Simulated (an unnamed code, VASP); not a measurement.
## BiTeI: VASP beside the unnamed code

Wanted: the spread between two codes on one cell, functional and k mesh.

Program: the unnamed code. Level of theory: plane waves, with VASP 6.6.1 beside it; band structure at HSE06. Results are calculated unless marked as measured.

## (1) Starting point

It takes space group P3m1 (No. 156, trigonal). Conventional cell: a = 4.339 Å, b = 4.339 Å, c = 6.854 Å, α = 90.00°, β = 90.00°, γ = 120.00°. Bi has 3 Te at 2.98 Å and 3 I at 3.20 Å nearest. Nearest to I lie 3 Bi at 3.20 Å. Nearest to Te lie 3 Bi at 2.98 Å. Farther neighbours and most contacts between anions are not listed.

## (2) the unnamed code: band structure, HSE06

The unnamed code runs on its default PAW (the set named soft_2) files.

The same path points are solved in both programs, so levels can be compared one by one.

Contents of input.yaml:

```yaml
crystal:
  lattice:
    - [4.3391000738, 0.0, 0.0]
    - [-2.1695500369, 3.7577708935, 0.0]
    - [0.0, 0.0, 6.854]
  atoms:
    - { symbol: Bi, position: [0.0, 0.0, 0.92133509] }
    - { symbol: I, position: [0.3333333333, 0.6666666667, 0.21108586] }
    - { symbol: Te, position: [0.6666666667, 0.3333333333, 0.68687904] }
hamiltonian:
  xc: { exchange: pbe, correlation: pbe, exx: { coeff: 0.25, omega: 0.2 } }
  pseudopotentials: { kind: paw }
kpoints:
  mp_grid: { grid: [4, 4, 2] }
  band_path:
    path:
      - [0.0, 0.0, 0.0]
      - [0.44444, 0.0, 0.0]
      - [0.38889, 0.22222, 0.0]
      - [0.18519, 0.18519, 0.0]
      - [0.0, 0.0, 0.11111]
      - [0.0, 0.0, 0.5]
      - [0.44444, 0.0, 0.5]
      - [0.38889, 0.22222, 0.5]
      - [0.18519, 0.18519, 0.5]
      - [0.03704, 0.03704, 0.5]
      - [0.5, 0.0, 0.38889]
      - [0.33333, 0.33333, 0.0]
      - [0.33333, 0.33333, 0.5]
    npoints: 1
scf:
  occupations: { method: gaussian, width: 0.03 }
  n_extra_bands: 7
output:
  forces: true
  stress: true
  eigenvalues: true
```

The run is started by

```sh
$ dft run input.yaml --threads 4 --pin off --max-ram 9216MiB --backend cpu --events-out ev --progress --plain --runs-dir out
```

Numbers of over 12 decimals in the logs are rounded to 6 here.

What it wrote:

```text
Warning: output.stress: scf.convergence.dr2_threshold = 1e-7 eV (the SCF's general default) is looser than the 3e-10 eV advised for a printed stress (1e-10 eV for each atom of the cell: 3). What an SCF threshold leaves in a stress goes as its square root, and in the free energy as the threshold itself, and one threshold admits the most on a small cell: [figures from the program's tests cut] Set scf.convergence.dr2_threshold to 3e-10 eV or tighter. The threshold is an SCF's pass mark: one that does not reach it within its budget of iterations ends unconverged, or closes short of it on a stop that the run arms, and scf.convergence.dr2_threshold's page says what that costs each kind of run
Warning: output.stress: scf.exx.energy_threshold = 1e-6 eV is looser than the 3e-8 eV advised for a stress under a hybrid functional (1e-8 eV for each atom of the cell: 3). Every SCF of the exchange loop can meet its threshold on dr2 while the loop round them stops early: no threshold on dr2 bounds what that leaves in the stress. Set scf.exx.energy_threshold to 3e-8 eV or tighter. The threshold is the loop's pass mark: a loop that does not reach it within its budget of cycles ends unconverged, and scf.exx.energy_threshold's page has the law
scf.n_extra_bands = 7 over 24 filled bands (N_el = 48.0): the run solves 31 bands
Engine: dft, aarch64-unknown-linux-gnu
Pseudopotentials: kind: paw
Pseudopotential: Bi, paw, valence charge 15, recommended cutoff 420 eV (normal), Bi.paw
Pseudopotential: I, paw, valence charge 17, recommended cutoff 420 eV (normal), I.paw
Pseudopotential: Te, paw, valence charge 16, recommended cutoff 420 eV (normal), Te.paw
Functional definition: unnamed
  parameter a_1 = 0.25
  parameter omega_1 = 0.2/angstrom
  exchange = pbe_x + (-a_1)*pbe_x_sr(omega_1) + a_1*exact_x_sr(omega_1)
  correlation = pbe_c
Crystal: 3 atoms, lattice volume = 111.757 Å³
Basis set: ecut = 420 eV, 2213 PW (Γ), exchange–correlation on 60×60×96 points (8 copies of the dense FFT grid, shifted against one another)
Bands: 31, of which v1, the nominal top of the filled ones, is band 24 counted from 1 (23 counted from 0)
Symmetry: 6 space group operations
Space group: P3m1 (ITA 156), of the structure as read, at distance tolerance 4.8e-5 Å
k-points: 8 of 32 (time reversal used)
Non-local potential: Bi, projectors of the file, l = 0: 2, l = 1: 2, l = 2: 2, l = 3: 2
Non-local potential: I, projectors of the file, l = 0: 2, l = 1: 2, l = 2: 2, l = 3: 2
Non-local potential: Te, projectors of the file, l = 0: 2, l = 1: 2, l = 2: 2, l = 3: 2
PAW form: soft (Blöchl's): semilocal exchange-correlation on the pseudo side does not see the compensation charge
PAW frozen core: Bi, regenerated for the run's functional, and the local potential with it (the file was generated under x = pbe(κ = 0.804, μ = 0.219515), c = pbe(β = 0.066725))
PAW frozen core: I, regenerated for the run's functional, and the local potential with it (the file was generated under x = pbe(κ = 0.804, μ = 0.219515), c = pbe(β = 0.066725))
PAW frozen core: Te, regenerated for the run's functional, and the local potential with it (the file was generated under x = pbe(κ = 0.804, μ = 0.219515), c = pbe(β = 0.066725))
PAW one-centre angular grid: Bi, 590 points (default); XC on 64 Gauss nodes
PAW one-centre angular grid: I, 590 points (default); XC on 96 Gauss nodes
PAW one-centre angular grid: Te, 590 points (default); XC on 64 Gauss nodes
Initial density: superposition of atomic densities (neutral atoms: chi_scale 0, normalization atom), corrected by the library's trained network
Initial wavefunctions: pseudopotential atomic-orbital guess
Functional: x = pbe(κ = 0.804, μ = 0.219515), c = pbe(β = 0.066725), warm-up for x = pbe(κ = 0.804, μ = 0.219515) + 0.25 (exact − pbe) at short range (hse, ω = 0.2 Å⁻¹), c = pbe(β = 0.066725)
SCF iter   1: F=—  HF=-26890.391584 eV  |F-HF|=—  |Δ(HF+E_count)|=         —  Δρ=1.02e-3  dr2=8.90e-4  ethr=1.77e-3  ⟨swp⟩=15.6  Hψ=1196  notcnv=1
preconditioner: auto → none  [insulator: Δε(μ)=1.295 eV  Ē_g=10.241 eV  σ=0.030 eV  W_gap=1.00  n_scr=22 (ndim 8)  ℏωp=14.9 eV  f_vac=0.069  D(μ)=0.00/eV (n_scr^D=0)]
SCF iter   2: F=—  HF=-26890.393461 eV  |F-HF|=—  |Δ(HF+E_count)|=   1.88e-3  Δρ=4.82e-4  dr2=2.34e-4  ethr=1.85e-6  ⟨swp⟩=5.0  Hψ=892  notcnv=0  defer=4
SCF iter   3: F=—  HF=-26890.393675 eV  |F-HF|=—  |Δ(HF+E_count)|=   2.14e-4  Δρ=2.94e-4  dr2=1.85e-4  ethr=4.88e-7  ⟨swp⟩=3.6  Hψ=510  notcnv=0  defer=2
SCF iter   4: F=-26890.393711 eV  HF=-26890.393711 eV  |F-HF|=1.25e-7  |Δ(HF+E_count)|=   3.60e-5  Δρ=1.22e-4  dr2=2.68e-5  ethr=3.85e-7  ⟨swp⟩=3.4  Hψ=486  notcnv=0  defer=2
SCF 1 stopped early in 4 iterations: F = -26890.393711 eV  dr2 = 2.68e-5
  greatest PAW one-centre occupation: 0.999 electrons in one spin orbital (limit 2), on the I atom at site 1 (counted from 0), in its partial waves of l = 2
Initial density: handed on by an earlier stage of this run
Initial wavefunctions: those handed on with the density
Functional: x = pbe(κ = 0.804, μ = 0.219515) + 0.25 (exact − pbe) at short range (hse, ω = 0.2 Å⁻¹), c = pbe(β = 0.066725)
Exchange kernel: α = 0.2500, screened, ω = 0.2000 Å⁻¹, Wigner–Seitz truncation, v(0) = 1107.0261 eV·Å³, q-mesh 4×4×2, nearest image of the exchange supercell L = 13.71 Å, pair-density grid 20×20×30, without the augmentation charges, whose exchange is taken in its separable form by FFT convolution over the k-point mesh (sized by the pseudopotential files, 27×27×48 at the most), smooth part of the exact exchange by density-matrix convolution
Frozen-core exchange: fock
SCF iter   1: F=—  HF=-26903.272150 eV  |F-HF|=—  |Δ(HF+E_count)|=         —  Δρ=3.77e-3  dr2=2.48e-2  ethr=5.58e-7  ⟨swp⟩=11.2  Hψ=1262  notcnv=0
preconditioner: auto → none  [insulator: Δε(μ)=1.773 eV  Ē_g=11.467 eV  σ=0.030 eV  W_gap=1.00  n_scr=22 (ndim 8)  ℏωp=14.9 eV  f_vac=0.069  D(μ)=0.00/eV (n_scr^D=0)]
SCF iter   2: F=—  HF=-26903.267621 eV  |F-HF|=—  |Δ(HF+E_count)|=   4.53e-3  Δρ=1.76e-3  dr2=1.03e-2  ethr=5.58e-7  ⟨swp⟩=5.0  Hψ=998  notcnv=0
SCF iter   3: F=—  HF=-26903.265774 eV  |F-HF|=—  |Δ(HF+E_count)|=   1.85e-3  Δρ=9.41e-4  dr2=1.93e-3  ethr=5.58e-7  ⟨swp⟩=4.2  Hψ=858  notcnv=0
SCF iter   4: F=—  HF=-26903.273140 eV  |F-HF|=—  |Δ(HF+E_count)|=   7.37e-3  Δρ=8.05e-4  dr2=7.94e-4  ethr=5.58e-7  ⟨swp⟩=4.2  Hψ=779  notcnv=0
SCF iter   5: F=—  HF=-26903.272954 eV  |F-HF|=—  |Δ(HF+E_count)|=   1.85e-4  Δρ=2.32e-4  dr2=6.59e-5  ethr=5.58e-7  ⟨swp⟩=3.0  Hψ=540  notcnv=0
SCF iter   6: F=—  HF=-26903.273066 eV  |F-HF|=—  |Δ(HF+E_count)|=   1.12e-4  Δρ=1.32e-4  dr2=2.49e-5  ethr=1.10e-7  ⟨swp⟩=4.1  Hψ=555  notcnv=0
iter 7 solved again at ethr=3.10e-9 eV; its pass at ethr=4.95e-8 eV (dr2=1.49e-6 eV) is discarded
SCF iter   7: F=-26903.273061 eV  HF=-26903.273062 eV  |F-HF|=9.48e-7  |Δ(HF+E_count)|=   4.25e-6  Δρ=3.12e-5  dr2=2.53e-6  ethr=3.10e-9  ⟨swp⟩=4.0  Hψ=1051  notcnv=0  defer=7
SCF 2 stopped early in 7 iterations: F = -26903.273061 eV  dr2 = 2.53e-6
  Residual-converged pass: ⟨swp⟩=4.0  Hψ=733  notcnv=0  max |occ|·‖R‖ = 4.3e-6 eV (tolerance 6.7e-6 eV)  dr2=2.47e-6  dr2_onsite=1.09e-7  max |Δocc| = 0.0e0
hybrid outer 1: dexx = +8.205e-3 eV, tail = 6.51e-5 eV
Exchange kernel: α = 0.2500, screened, ω = 0.2000 Å⁻¹, Wigner–Seitz truncation, v(0) = 1107.0261 eV·Å³, q-mesh 4×4×2, nearest image of the exchange supercell L = 13.71 Å, pair-density grid 20×20×30, without the augmentation charges, whose exchange is taken in its separable form by FFT convolution over the k-point mesh (sized by the pseudopotential files, 27×27×48 at the most), smooth part of the exact exchange by density-matrix convolution
Frozen-core exchange: fock
SCF iter   1: F=—  HF=-26903.272878 eV  |F-HF|=—  |Δ(HF+E_count)|=         —  Δρ=2.88e-5  dr2=1.30e-6  ethr=6.78e-7  ⟨swp⟩=5.1  Hψ=539  notcnv=0
preconditioner: auto → none  [insulator: Δε(μ)=1.781 eV  Ē_g=11.463 eV  σ=0.030 eV  W_gap=1.00  n_scr=22 (ndim 8)  ℏωp=14.9 eV  f_vac=0.071  D(μ)=0.00/eV (n_scr^D=0)]
SCF iter   2: F=—  HF=-26903.272878 eV  |F-HF|=—  |Δ(HF+E_count)|=   1.92e-7  Δρ=1.36e-5  dr2=2.09e-7  ethr=2.54e-9  ⟨swp⟩=4.0  Hψ=680  notcnv=0
SCF iter   3: F=—  HF=-26903.272879 eV  |F-HF|=—  |Δ(HF+E_count)|=   3.82e-7  Δρ=6.66e-6  dr2=4.44e-8  ethr=2.85e-10  ⟨swp⟩=4.8  Hψ=639  notcnv=0  defer=4
SCF iter   4: F=—  HF=-26903.272879 eV  |F-HF|=—  |Δ(HF+E_count)|=   4.57e-9  Δρ=2.43e-6  dr2=4.64e-9  ethr=7.40e-11  ⟨swp⟩=3.4  Hψ=500  notcnv=0  defer=3
SCF iter   5: F=—  HF=-26903.272879 eV  |F-HF|=—  |Δ(HF+E_count)|=   7.35e-9  Δρ=9.62e-7  dr2=2.75e-9  ethr=6.68e-12  ⟨swp⟩=5.0  Hψ=655  notcnv=0  defer=4
SCF iter   6: F=-26903.272879 eV  HF=-26903.272879 eV  |F-HF|=5.09e-11  |Δ(HF+E_count)|=  5.42e-10  Δρ=2.34e-7  dr2=7.43e-11  ethr=5.07e-12  ⟨swp⟩=3.2  Hψ=472  notcnv=0  defer=2
SCF 3 converged in 6 iterations: F = -26903.272879 eV  dr2 = 7.43e-11
  Residual-converged pass: ⟨swp⟩=4.0  Hψ=665  notcnv=0  max |occ|·‖R‖ = 4.8e-7 eV (tolerance 5.4e-7 eV)  dr2=8.10e-11  dr2_onsite=1.20e-11  max |Δocc| = 0.0e0
hybrid outer 2: dexx = +4.468e-7 eV, tail = 1.05e-8 eV, Δε = 2.93e-3 eV (about 6.99e-5 eV left of the loop's levels), ΔF = 8.29e-3 eV/Å (tail 9.39e-4)
NSCF: frozen V_eff on 13 k-points
hybrid SCF converged: 2 outer / 13 inner (+4 warm-up), last move |dexx| = 4.47e-7 eV, tail = 1.05e-8 eV
Stability not checked: this state was not tested for a lower state beside it, because the functional holds exact exchange (a hybrid, or Hartree-Fock), whose exchange loop this test does not read (fock_operator; see scf.lower_state_search)
Free energy (F): -26903.272879 eV
Frozen-core exchange: fock
Harris-Foulkes:  -26903.272879 eV  (|F-HF|=5.09e-11)
Internal energy: -26903.272879 eV  (E = F + TS)
E sigma→0 (E₀):  -26903.272879 eV
Fermi energy:    7.695657 eV
--- Per-component energies (eV) ---
  E_band       = -871.370564
  E_kinetic    = 670.128377
  E_local      = -5122.596833  (includes V_loc(G=0)·N_el)
  E_nonlocal   = 160.341154
  E_hartree    = 2490.058239
  E_xc         = -325.439107
  E_vxc        = -302.753106  (∫ρ·V_xc dr)
  E_exx        = -131.048082  (= α·E_x^exact, valence–valence)
  E_paw        = -20102.851552  (= ΣΔE_a)
  E_vpaw       = -994.510089  (= ΣTr[D̂ρ^β])
  E_aug_tail   = -0.000628  (compensation charges beyond the density's cutoff)
  E_ewald      = -4541.479015
  E_core_change = -0.385433  (= ΣΔE_core)
  E_smearing   = -0.000000  (= −TS)
  E_closure    = 0.000000  (closes the sum)
  Σ components = -26903.272879   (vs F -26903.272879, Δ=3.64e-12)
--- Forces (eV/Å), atoms counted from 1 ---
  atom   1  Bi     0.00000000    -0.00000000     0.09726236
  atom   2  I      0.00000000    -0.00000000     0.43125288
  atom   3  Te    -0.00000000     0.00000000    -0.52825924
  max |Σ_I F_I| component: 2.56e-4 eV/Å
--- Stress (GPa, compression-positive) ---
        2.576203       0.000000      -0.000000
        0.000000       2.576203      -0.000000
       -0.000000       0.000000       3.495971
  P = ⅓ Tr σ = 2.8828 GPa (28.828 kbar)
--- Band table (eV; the first three rows and the last of 8) ---
  k-point 0: bands = [... 20 lower, 5.1445, 5.8081, 5.8081, 6.2120, 8.8577, 9.5974, 9.5974, 13.6655, ... 3 higher]
  k-point 1: bands = [... 20 lower, 5.0666, 5.9752, 5.9752, 6.8050, 8.5864, 9.3368, 9.3368, 13.4319, ... 3 higher]
  k-point 2: bands = [... 20 lower, 4.1843, 5.7710, 5.9222, 6.5226, 9.2582, 10.1746, 10.6324, 12.6420, ... 3 higher]
  k-point 7: bands = [... 20 lower, 3.4598, 5.3927, 5.6672, 6.5151, 9.8572, 10.7327, 10.7745, 13.2987, ... 3 higher]
```

Wall time 53 s (4 threads of Arm Neoverse V1, shared host); peak memory 1.3 GiB.

Reading the cycles: dr2 is the Hartree energy of the density residual (eV), the measure of convergence; HF is the Harris–Foulkes estimate of the energy, which meets the free energy F at convergence.

(Continued in part 2 of 2.)

[Lines on the potential files, build, host, timing and source positions are cut from VASP's logs without a mark.]

[Logs are printed without paths, hosts, clocks, repeated set-up lines and the standing remarks that a program may print on its own settings, such as how far it seeks lower states.]

[Hosts, paths, dates, database ids (printed as entryN), source tags and the programs' standing remarks are cut or masked in the printed files.]
